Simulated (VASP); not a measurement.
# LiZn3 (P-6m2) in VASP: single point with PBEsol

Aim: the single point of LiZn3 with PBEsol.

Everything below comes from runs of VASP 6.6.1. Logs are shortened: lines on timing, memory, paths and dates and some standing lists are left out, and cuts for length are marked.

## 1. The cell of the first run

It takes space group P-6m2 (No. 187, hexagonal). The conventional cell has a = 2.698 Å, b = 2.698 Å, c = 8.815 Å, α = 90.00°, β = 90.00°, γ = 120.00°. Within 3.5 Å of Li (site symmetry -6m2) lie 6 Zn at 2.68 Å and 6 Li at 2.70 Å. Within 3.6 Å of Zn (site symmetry -6m2) lie 12 Zn at 2.70 to 2.72 Å. Within 3.5 Å of Zn (site symmetry 3m) lie 3 Li at 2.68 Å and 9 Zn at 2.70 to 2.72 Å.

## 2. Single point, PBEsol

The input, INCAR:

```
ALGO = Normal
EDIFF = 1E-6
ENCUT = 520
GGA = PS
ISIF = 2
ISMEAR = -1
LASPH = True
LCHARG = False
LREAL = False
LWAVE = False
NBANDS = 28
NELM = 80
PREC = Accurate
SIGMA = 0.1
```

The input, KPOINTS:

```
k-points
0
Gamma
  19 19 6
```

The input, POSCAR:

```
LiZn3
1.0
    2.6977318861      0.0000000000      0.0000000000
   -1.3488659430      2.3363043459      0.0000000000
    0.0000000000      0.0000000000      8.8151724218
Li Zn
1 3
Direct
    0.0000000000      0.0000000000      0.0000000000
    0.0000000000      0.0000000000      0.5000000000
    0.6666666667      0.3333333333      0.2470465069
    0.6666666667      0.3333333333      0.7529534931
```

Potentials or basis: VASP PAW PBE potentials, release 64 (Li_sv, Zn).

Started as:

```
$ cat potpaw_PBE.64/Li_sv/POTCAR potpaw_PBE.64/Zn/POTCAR > POTCAR
$ mpirun -np 1 vasp_std > vasp.out
```

OUTCAR:

```text
EDIFF = 1E-6
   ENCUT = 520
   GGA = PS
   ISIF = 2
   ISMEAR = -1
   LASPH = True
   LREAL = False
   NELM = 80
   PREC = Accurate

 ion  position               nearest neighbor table
   1  0.000  0.000  0.000-   3 2.68   4 2.68   3 2.68   4 2.68   3 2.68   4 2.68
   2  0.000  0.000  0.500-   3 2.72   4 2.72   3 2.72   4 2.72   3 2.72   4 2.72
   3  0.667  0.333  0.247-   1 2.68   1 2.68   1 2.68   2 2.72   2 2.72   2 2.72
   4  0.667  0.333  0.753-   1 2.68   1 2.68   1 2.68   2 2.72   2 2.72   2 2.72

  LATTYP: Found a hexagonal cell.
 ALAT       =     2.6977318861
 C/A-ratio  =     3.2676236164

  Lattice vectors:

 A1 = (   2.6977318861,   0.0000000000,   0.0000000000)
 A2 = (  -1.3488659430,   2.3363043459,   0.0000000000)
 A3 = (   0.0000000000,   0.0000000000,   8.8151724218)

Analysis of symmetry for initial positions (statically):
=====================================================================
 Subroutine PRICEL returns:
 Original cell was already a primitive cell.

 Routine SETGRP: Setting up the symmetry group for a
 hexagonal supercell.

 Subroutine GETGRP returns: Found 12 space group operations
 (whereof 12 operations were pure point group operations)
 out of a pool of 24 trial point group operations.

The static configuration has the point symmetry D_3h.

Analysis of symmetry for dynamics (positions and initial velocities):
=====================================================================
 Subroutine PRICEL returns:
 Original cell was already a primitive cell.

 Routine SETGRP: Setting up the symmetry group for a
 hexagonal supercell.

 Subroutine GETGRP returns: Found 12 space group operations
 (whereof 12 operations were pure point group operations)
 out of a pool of 24 trial point group operations.

The dynamic configuration has the point symmetry D_3h.

 Subroutine INISYM returns: Found 12 space group operations
 (whereof 12 operations are pure point group operations),
 and found     1 'primitive' translations

----------------------------------------------------------------------------------------

                                     Primitive cell

  volume of cell :      55.5596

  direct lattice vectors                    reciprocal lattice vectors
     2.697731886  0.000000000  0.000000000     0.370681759  0.214013213  0.000000000
    -1.348865943  2.336304346  0.000000000     0.000000000  0.428026426  0.000000000
     0.000000000  0.000000000  8.815172422     0.000000000  0.000000000  0.113440776

  length of vectors
     2.697731886  2.697731886  8.815172422     0.428026426  0.428026426  0.113440776

  position of ions in fractional coordinates (direct lattice)
     0.000000000  0.000000000  0.000000000
     0.000000000  0.000000000  0.500000000
     0.666666667  0.333333333  0.247046507
     0.666666667  0.333333333  0.752953493

  ion indices of the primitive-cell ions
   primitive index   ion index
                 1           1
                 2           2
                 3           3
                 4           4

----------------------------------------------------------------------------------------

 KPOINTS: k-points

Automatic generation of k-mesh.
 Grid dimensions read from file:
 generate k-points for:   19   19    6

 Generating k-lattice:

  Cartesian coordinates                     Fractional coordinates (reciprocal lattice)
     0.019509566  0.011263853  0.000000000     0.052631579 -0.000000000  0.000000000
     0.000000000  0.022527707  0.000000000     0.000000000  0.052631579  0.000000000
     0.000000000  0.000000000  0.018906796     0.000000000  0.000000000  0.166666667

  Length of vectors
     0.022527707  0.022527707  0.018906796

  Shift w.r.t. Gamma in fractional coordinates (k-lattice)
     0.000000000  0.000000000  0.000000000

 Subroutine IBZKPT returns following result:
 ===========================================

 Found    160 irreducible k-points:

 Following reciprocal coordinates:
            Coordinates               Weight
  0.000000  0.000000  0.000000      1.000000
  0.052632 -0.000000  0.000000      6.000000
  0.105263 -0.000000  0.000000      6.000000
  0.157895  0.000000  0.000000      6.000000
  0.210526 -0.000000  0.000000      6.000000
  0.263158 -0.000000  0.000000      6.000000
[... 16 lines left out ...]
  0.263158  0.105263  0.000000     12.000000
  0.315789  0.105263  0.000000     12.000000
 [... further k-points ...]
   k-points           NKPTS =    160   k-points in BZ     NKDIM =    160   number of bands    NBANDS=     28
   number of dos      NEDOS =    301   number of ions     NIONS =      4
   total plane-waves  NPLWV =  28000
   dimension x,y,z NGX =    20 NGY =   20 NGZ =   70
   dimension x,y,z NGXF=    40 NGYF=   40 NGZF=  140
   ions per type =               1   3
   NGX,Y,Z   is equivalent  to a cutoff of  12.32, 12.32, 13.20 a.u.
   NGXF,Y,Z  is equivalent  to a cutoff of  24.65, 24.65, 26.40 a.u.
 SYSTEM =  unknown system
   PREC   = accura    normal or accurate (medium, high low for compatibility)
   ISTART =      0    job   : 0-new  1-cont  2-samecut
   ICHARG =      2    charge: 1-file 2-atom 10-const
   ISPIN  =      1    spin polarized calculation?
   LNONCOLLINEAR =      F non collinear calculations
   LSORBIT =      F    spin-orbit coupling
   LASPH  =      T    aspherical Exc in radial PAW
   ENCUT  =  520.0 eV  38.22 Ry    6.18 a.u.   5.02  5.02 16.39*2*pi/ulx,y,z
   NELM   =     80;   NELMIN=  2; NELMDL= -5     # of ELM steps
   EDIFF  = 0.1E-05   stopping-criterion for ELM
   LREAL  =      F    real-space projection
   EDIFFG = 0.1E-04   stopping-criterion for IOM
   NSW    =      0    number of steps for IOM
   IBRION =     -1    ionic relax: 0-MD 1-quasi-New 2-CG
   NFREE  =      0    steps in history (QN), initial steepest desc. (CG)
   ISIF   =      2    stress and relaxation
   ISYM   =      2    0-nonsym 1-usesym 2-fastsym
   POTIM  = 0.5000    time-step for ionic-motion
   TEBEG  =    0.0;   TEEND  =   0.0 temperature during run
   PSTRESS=    0.0 pullay stress
   NELECT =      39.0000    total number of electrons
   NUPDOWN=      -1.0000    fix difference up-down
   EMIN   =  10.00;   EMAX   =-10.00  energy-range for DOS
   EFERMI =   0.00;   METHOD = LEGACY
   ISMEAR =    -1;   SIGMA  =   0.10  broadening in eV -4-tet -1-fermi 0-gaus
   EFERMI_NEDOS =   21; number of points for ismear=-14 and -15
   IALGO  =     38    algorithm
   IMIX   =      4    mixing-type and parameters
     AMIX     =   0.40;   BMIX     =  1.00
     AMIX_MAG =   1.60;   BMIX_MAG =  1.00
  volume/ion in A,a.u.               =      13.89        93.73
  Fermi-wavevector in a.u.,A,eV,Ry     =   1.454934  2.749427 28.801270  2.116834
  Thomas-Fermi vector in A             =   2.572027
   LORBIT       =      0    0 simple, 1 ext, 2 COOP (PROOUT), +10 PAW based schemes
   GGA     = PS    functional components
   LHFCALC =     F    Hartree Fock is set to
   AEXX    =    0.0000 exact exchange contribution
   IVDW    =     0    specifies the selected vdW correction
   LEPSILON=     F    determine dielectric tensor
   LRPA    =     F    only Hartree local field effects (RPA)
 non-spin polarized calculation
  energy-cutoff  :      520.00
  volume of cell :       55.56
 maximum number of plane-waves:      1522
 NGX is ok and might be reduce to    20
   NGX =  9   NGY =  9   NGZ = 33

 number of electron      39.0000022 magnetization

 Free energy of the ion-electron system (eV)
  ---------------------------------------------------
  ext. energy  EPLUGINS =         0.00000000
  ---------------------------------------------------
  free energy    TOTEN  =        -7.05198330 eV

  energy without entropy =       -7.01582015  energy(sigma->0) =       -7.03390173

 E-fermi :   3.0812     XC(G=0): -11.1834

 val. band max:        3.0789842019   @ k =   0.3684   0.1053   0.0000
 cond. band min:       3.0952939528   @ k =   0.3684   0.1053   0.1667
 fundamental gap:      0.0163097509
 Fermi energy:         3.0811500525

 k-point     1 :       0.0000    0.0000    0.0000
  band No.  band energies     occupation
      1     -42.2540      2.00000
      2      -7.4068      2.00000
      3      -5.9739      2.00000
      4      -5.6191      2.00000
      5      -4.8018      2.00000
      6      -4.7579      2.00000
[... 20 lines left out ...]
     27      20.3825      0.00000
     28      21.1287      0.00000

 k-point     2 :       0.0526   -0.0000    0.0000
  band No.  band energies     occupation
      1     -42.2527      2.00000
      2      -7.3290      2.00000
      3      -5.9075      2.00000
      4      -5.5833      2.00000
      5      -4.8050      2.00000
      6      -4.7610      2.00000
[... 20 lines left out ...]
     27      19.8392      0.00000
     28      19.9514      0.00000

 k-point     3 :       0.1053   -0.0000    0.0000
  band No.  band energies     occupation
      1     -42.2486      2.00000
      2      -7.0990      2.00000
      3      -5.7193      2.00000
      4      -5.4853      2.00000
      5      -4.8254      2.00000
      6      -4.7596      2.00000
[... 20 lines left out ...]
     27      17.9178      0.00000
     28      19.1022      0.00000

 k-point     4 :       0.1579    0.0000    0.0000
  band No.  band energies     occupation
      1     -42.2423      2.00000
      2      -6.7301      2.00000
      3      -5.4554      2.00000
      4      -5.3558      2.00000
      5      -4.8565      2.00000
      6      -4.8123      2.00000
[... 20 lines left out ...]
     27      16.1884      0.00000
     28      18.1891      0.00000

 k-point     5 :       0.2105   -0.0000    0.0000
  band No.  band energies     occupation
      1     -42.2344      2.00000
      2      -6.2613      2.00000
      3      -5.2535      2.00000
      4      -5.2405      2.00000
      5      -4.8904      2.00000
      6      -4.8672      2.00000
[... 20 lines left out ...]
     27      15.1754      0.00000
     28      17.3391      0.00000

 k-point     6 :       0.2632   -0.0000    0.0000
  band No.  band energies     occupation
      1     -42.2257      2.00000
      2      -5.8051      2.00000
      3      -5.2295      2.00000
      4      -5.2059      2.00000
      5      -4.9476      2.00000
      6      -4.8703      2.00000
[... 463 lines left out ...]
      5      -4.9316      2.00000
      6      -4.8879      2.00000
[... 20 lines left out ...]
     27      14.0396      0.00000
     28      14.5103      0.00000

 k-point    22 :       0.2105    0.1053    0.0000
  band No.  band energies     occupation
      1     -42.2231      2.00000
      2      -5.6415      2.00000
      3      -5.1568      2.00000
      4      -5.1451      2.00000
      5      -4.9182      2.00000
      6      -4.8905      2.00000
[... 20 lines left out ...]
     27      13.3820      0.00000
     28      13.9259      0.00000

 k-point    23 :       0.2632    0.1053    0.0000
  band No.  band energies     occupation
      1     -42.2152      2.00000
      2      -5.4190      2.00000
      3      -5.2160      2.00000
      4      -5.1882      2.00000
      5      -4.9423      2.00000
      6      -4.8953      2.00000
[... 20 lines left out ...]
     27      13.2354      0.00000
     28      14.1453      0.00000

 k-point    24 :       0.3158    0.1053    0.0000
  band No.  band energies     occupation
      1     -42.2083      2.00000
      2      -5.3794      2.00000
      3      -5.2831      2.00000
      4      -5.2256      2.00000
      5      -5.0003      2.00000
      6      -4.9098      2.00000
[... 20 lines left out ...]
     27      12.6309      0.00000
     28      12.9535      0.00000

 [... further k-points ...]

------------------------ aborting loop because EDIFF is reached ----------------------------------------

  FORCE on cell =-STRESS in cart. coord.  units (eV):
  Direction    XX          YY          ZZ          XY          YZ          ZX
  --------------------------------------------------------------------------------------
  -------------------------------------------------------------------------------------
  Total        0.1305820      0.1305820      0.1136439      0.0000000     -0.0000000      0.0000000
  in kB        3.7656053      3.7656053      3.2771618      0.0000000     -0.0000000      0.0000000
  external PRESSURE =       3.6027908 kB  Pullay stress =       0.0000000 kB

 VOLUME and BASIS-vectors are now :
 -----------------------------------------------------------------------------
  energy-cutoff  :      520.00
  volume of cell :       55.56
      direct lattice vectors                 reciprocal lattice vectors
     2.697731886  0.000000000  0.000000000     0.370681759  0.214013213  0.000000000
    -1.348865943  2.336304346  0.000000000     0.000000000  0.428026426  0.000000000
     0.000000000  0.000000000  8.815172422     0.000000000  0.000000000  0.113440776

 POSITION                                       TOTAL-FORCE (eV/Angst)
 -----------------------------------------------------------------------------------
      0.00000      0.00000      0.00000        -0.000000      0.000000      0.000000
      0.00000      0.00000      4.40759        -0.000000      0.000000      0.000000
      1.34887      0.77877      2.17776        -0.000000     -0.000000     -0.010918
      1.34887      0.77877      6.63741         0.000000     -0.000000      0.010918
 -----------------------------------------------------------------------------------
    total drift:                               -0.000001      0.000001      0.000000

  FREE ENERGIE OF THE ION-ELECTRON SYSTEM (eV)
  ---------------------------------------------------
  free  energy   TOTEN  =        -7.0519832998 eV

  energy  without entropy=       -7.0158201517  energy(sigma->0) =       -7.03390173
```

Run time: 1.7 min. Hardware: 1 thread of AMD EPYC 9R45 (Zen 5), shared host; peak memory 0.28 GiB.

Results:

* Free energy: -7.0520 eV
* Largest force: 0.011 eV/Å
* Band gap on the k mesh: zero (an odd number of electrons rules out a gap without spin polarisation)

Forces on the atoms (eV/Å):
```
Li   0.000  0.000  0.000
Zn   0.000  0.000  0.000
Zn   0.000  0.000 -0.011
Zn   0.000  0.000  0.011
```

Caveat: the cutoff is under 1.25 times the usual one of these potentials, so pressure, stress and relaxed cells hold a basis-set (Pulay) error; the PAW data sets were made with another functional, which shifts forces and pressure a little.
